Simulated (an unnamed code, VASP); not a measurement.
# SiC (Moissanite 3C) in two plane-wave programs, part 3 of 3

Wanted: the spread between two codes on one cell, functional and k mesh. The cell is taken from a series of runs on this material, whose earlier steps may have relaxed, scaled, displaced or heated it; both programs get it as it stands.

VASP 6.6.1 and the unnamed code.

So far: The structure; the unnamed code: dielectric response, LDA; VASP: dielectric response, LDA; Differences; VASP: dielectric response, PBEsol, pair 2.

## (6) the unnamed code: dielectric response, PBEsol, pair 2

Level of this step: the unnamed code beside VASP: Kohn-Sham DFT, plane waves, PBEsol (unnamed code).

The same cell, functional and mesh now go to the unnamed code, which takes its cutoff from its data sets.

The cell is taken from a series of runs on this material, whose earlier steps may have relaxed, scaled, displaced or heated it; both programs get it as it stands.

input.yaml

```yaml
crystal:
  lattice:
    - [0.0, 2.179, 2.179]
    - [2.179, 0.0, 2.179]
    - [2.179, 2.179, 0.0]
  atoms:
    - { symbol: Si, position: [0.0, 0.0, 0.0] }
    - { symbol: C, position: [0.25, 0.25, 0.25] }
kpoints:
  mp_grid: { grid: [10, 10, 10] }
hamiltonian:
  xc: pbesol
scf:
  occupations: { method: fixed }
output:
  eigenvalues: true
dielectric: {}
```

Launch:

```bash
$ dft run input.yaml --threads 4 --pin off --max-ram 8192MiB --backend cpu --events-out ev --progress --plain --runs-dir out
```

Numbers of over 12 decimals in the logs are rounded to 6 here.

What it wrote:

```text
[...]
Crystal: 2 atoms, lattice volume = 20.692 Å³
Basis set: ecut = 420 eV, 411 PW (Γ), exchange–correlation on 48×48×48 points (8 copies of the dense FFT grid, shifted against one another)
Bands: 8, of which v1, the nominal top of the filled ones, is band 4 counted from 1 (3 counted from 0)
Symmetry: 24 space group operations
k-points: 171 of 1000 (irreducible under 4 space group operations, time reversal used)
[...]
7.058945    -0.000000    -0.000000
       -0.000000     7.058945     0.000000
       -0.000000     0.000000     7.058945
  Born effective charges Z* (e; rows j = field, columns β = displacement):
    site 0:
         2.71809   -0.00000   -0.00000
         0.00000    2.71809    0.00000
         0.00000    0.00000    2.71809
    site 1:
        -2.71809    0.00000    0.00000
        -0.00000   -2.71809   -0.00000
        -0.00000   -0.00000   -2.71809
  Z* charge neutrality: 1.000e-3 e pre-enforcement
[...]
[key lines of the parts left out:]
SCF converged after 7 iterations
Free energy (F): -868.706023 eV
Fermi energy:    9.418304 eV
```

Elapsed: 11 s, on 4 threads of Arm Neoverse N1, shared host; peak memory 0.4 GiB.

## (7) Differences

What differs besides the data sets and the points named for the pairs above, as far as they apply: the unnamed code makes its cores anew for this functional, VASP keeps those of its PBE data sets. Total energies have different zeros and are not compared.

Compared:

```csv
quantity,unnamed code,VASP,difference
ε∞ xx,7.06,7.11,-0.71 %
ε∞ yy,7.06,7.11,-0.71 %
ε∞ zz,7.06,7.11,-0.71 %
Born charge of Si1 (mean of the diagonal) (e),2.72,2.70,+0.01
Born charge of C2 (mean of the diagonal) (e),-2.72,-2.70,-0.01
```

## (8) VASP: dielectric response, PBEsol, pair 3

The response to a field tests empty states and converges slowly with the mesh.

INCAR

```
SYSTEM = SiC
PREC = Accurate
ENCUT = 520
EDIFF = 1E-08
NELM = 120
ISMEAR = 0
SIGMA = 0.01
LREAL = .FALSE.
ALGO = Normal
GGA = PS
NBANDS = 10
LORBIT = 11
LWAVE = .FALSE.
LCHARG = .FALSE.
ISIF = 2
LEPSILON = .TRUE.
LASPH = .TRUE.
GGA_COMPAT = .FALSE.
EFERMI = MIDGAP
KPAR = 2
```

POSCAR

```
SiC
1.0
    0.0000000000      2.1784203150      2.1784203150
    2.1784203150      0.0000000000      2.1784203150
    2.1784203150      2.1784203150      0.0000000000
Si C
1 1
Direct
    0.0000000000      0.0000000000      0.0000000000
    0.2500000000      0.2500000000      0.2500000000
```

KPOINTS

```
Automatic mesh
0
Gamma
10 10 10
0 0 0
```

PAW data sets: Si and C (PBE family, release 64).

Launch:

```bash
$ mpirun -np 2 vasp_std
```

What it wrote:

```text
[banner, memory and clock lines left out]
running    2 mpi-ranks, on    1 nodes
[...]
[... a notice as in an earlier step ...]

 LDA part: xc-table for (Slater+PW92), standard interpolation
 POSCAR, INCAR and KPOINTS ok, starting setup
[...]
entering main loop
       N       E                     dE             d eps       ncg     rms          rms(c)
DAV:   1     0.352557155070E+01    0.35256E+01   -0.41350E+03   972   0.681E+02
DAV:   2    -0.170669122704E+02   -0.20592E+02   -0.19391E+02  1236   0.111E+02
DAV:   3    -0.177119926397E+02   -0.64508E+00   -0.64386E+00  1112   0.176E+01
DAV:   4    -0.177146241697E+02   -0.26315E-02   -0.26312E-02  1102   0.138E+00
[...]
DAV:  12    -0.159149513958E+02   -0.23642E-06   -0.54639E-07  1014   0.499E-03    0.553E-04
DAV:  13    -0.159149514263E+02   -0.30576E-07   -0.16287E-08   974   0.944E-04    0.804E-04
DAV:  14    -0.159149514284E+02   -0.20325E-08   -0.25612E-09   492   0.329E-04
   1 F= -.15914951E+02 E0= -.15914951E+02  d E =0.000000E+00
[...]
RMM:   9    -0.371878556556E+00    0.91663E-06   -0.31037E-09  5381   0.196E-04    0.252E-05
RMM:  10    -0.371878779687E+00   -0.22313E-06   -0.34311E-09  3472   0.373E-05    0.897E-06
 change of polarisation eV/A/(eV/A) component  2 :     0.156     0.698     0.131
 dielectric tensor                  component  2 :     1.363     7.107     1.148
 Linear response to external field, progress :
  Direction:   3
       N       E                     dE             d eps       ncg     rms          rms(c)
RMM:   1    -0.357276119323E+00   -0.35728E+00   -0.14402E+00  7802   0.254E+00
RMM:   2    -0.365693687202E+00   -0.84176E-02   -0.24922E-03  5460   0.351E-01    0.869E-01
RMM:   3    -0.357240568742E+00    0.84531E-02   -0.49963E-03  5486   0.421E-01    0.509E-01
RMM:   4    -0.368911598811E+00   -0.11671E-01   -0.59957E-03  5503   0.468E-01    0.825E-02
[...]
RMM:   8    -0.371879475904E+00   -0.44717E-05   -0.66673E-09  6047   0.454E-04    0.127E-04
RMM:   9    -0.371878558433E+00    0.91747E-06   -0.28625E-09  5393   0.196E-04    0.251E-05
RMM:  10    -0.371878782462E+00   -0.22403E-06   -0.27423E-09  3495   0.374E-05    0.888E-06
 change of polarisation eV/A/(eV/A) component  3 :     0.127     0.179     0.698
 dielectric tensor                  component  3 :     1.111     1.562     7.107
 Born effective charges drift removed
```

Hardware: 2 MPI ranks of Intel Xeon Platinum 8559C (Emerald Rapids), shared host.

From OUTCAR (step 8):

```text
  Total        0.0450506      0.0450506      0.0450506      0.0000000     -0.0000000      0.0000000
  in kB        3.4910490      3.4910490      3.4910490      0.0000000     -0.0000000      0.0000000
  external PRESSURE =       3.4910490 kB  Pullay stress =       0.0000000 kB

 POSITION                                       TOTAL-FORCE (eV/Angst)
 -----------------------------------------------------------------------------------
      0.00000      0.00000      0.00000        -0.000000     -0.000000     -0.000000
      1.08921      1.08921      1.08921         0.000000      0.000000      0.000000
 -----------------------------------------------------------------------------------
    total drift:                                0.000000      0.000000      0.000000

 MACROSCOPIC STATIC DIELECTRIC TENSOR (including local field effects in DFT)
 ------------------------------------------------------
           7.107462     0.000000     0.000000
           0.000000     7.107462     0.000000
           0.000000     0.000000     7.107462
 ------------------------------------------------------

[... 1 part as in an earlier step ...]

[... 1 further part left out ...]
```

## (9) the unnamed code: dielectric response, PBEsol, pair 3

The same cell, functional and mesh now go to the unnamed code, which takes its cutoff from its data sets.

The cell is taken from a series of runs on this material, whose earlier steps may have relaxed, scaled, displaced or heated it; both programs get it as it stands.

input.yaml, the sections that differ from step 6:

```yaml
crystal:
  lattice:
    - [0.0, 2.178420315, 2.178420315]
    - [2.178420315, 0.0, 2.178420315]
    - [2.178420315, 2.178420315, 0.0]
  atoms:
    - { symbol: Si, position: [0.0, 0.0, 0.0] }
    - { symbol: C, position: [0.25, 0.25, 0.25] }
# kpoints, hamiltonian, scf, output, dielectric: as in step 6
```

Launch:

```bash
$ dft run input.yaml --threads 4 --pin off --max-ram 8192MiB --backend cpu --events-out ev --progress --plain --runs-dir out
```

What it wrote:

```text
[...]
Crystal: 2 atoms, lattice volume = 20.675 Å³
Basis set: ecut = 420 eV, 411 PW (Γ), exchange–correlation on 48×48×48 points (8 copies of the dense FFT grid, shifted against one another)
Bands: 8, of which v1, the nominal top of the filled ones, is band 4 counted from 1 (3 counted from 0)
Symmetry: 24 space group operations
k-points: 171 of 1000 (irreducible under 4 space group operations, time reversal used)
[...]
7.056786     0.000000    -0.000000
        0.000000     7.056786     0.000000
       -0.000000     0.000000     7.056786
  Born effective charges Z* (e; rows j = field, columns β = displacement):
    site 0:
         2.71868    0.00000    0.00000
        -0.00000    2.71868    0.00000
         0.00000    0.00000    2.71868
    site 1:
        -2.71868   -0.00000   -0.00000
         0.00000   -2.71868   -0.00000
        -0.00000   -0.00000   -2.71868
  Z* charge neutrality: 9.877e-4 e pre-enforcement
[...]
[key lines of the parts left out:]
SCF converged after 7 iterations
Free energy (F): -868.706062 eV
Fermi energy:    9.428353 eV
```

It took 11 s on 4 threads of Arm Neoverse N1, shared host; peak memory 0.4 GiB.

## (10) Side by side

Compared:

```csv
quantity,unnamed code,VASP,difference
ε∞ xx,7.06,7.11,-0.71 %
ε∞ yy,7.06,7.11,-0.71 %
ε∞ zz,7.06,7.11,-0.71 %
Born charge of Si1 (mean of the diagonal) (e),2.72,2.70,+0.01
Born charge of C2 (mean of the diagonal) (e),-2.72,-2.70,-0.01
```

## (11) Results

| Item | Value |
| --- | --- |
| difference in ε∞ xx (dielectric response, LDA) | -0.70 % |
| difference in ε∞ xx (dielectric response, PBEsol, pair 2) | -0.71 % |
| difference in ε∞ xx (dielectric response, PBEsol, pair 3) | -0.71 % |

The difference in ε∞ xx is -0.71 % (dielectric response, PBEsol, pair 2), within the 5 % picked in this series as the mark of a large difference. 1 further pair of this series is not shown here. How closely two codes agree says nothing of how well the functional describes the real material.

[Lines on the potential files, build, host, timing and source positions are cut from VASP's logs without a mark.]

[Logs are printed without paths, hosts, clocks, repeated set-up lines and the standing remarks that a program may print on its own settings, such as how far it seeks lower states.]

[Hosts, paths, dates, database ids (printed as entryN), source tags and the programs' standing remarks are cut or masked in the printed files.]

[VASP runs that did not converge can be left out without a line of their own.]
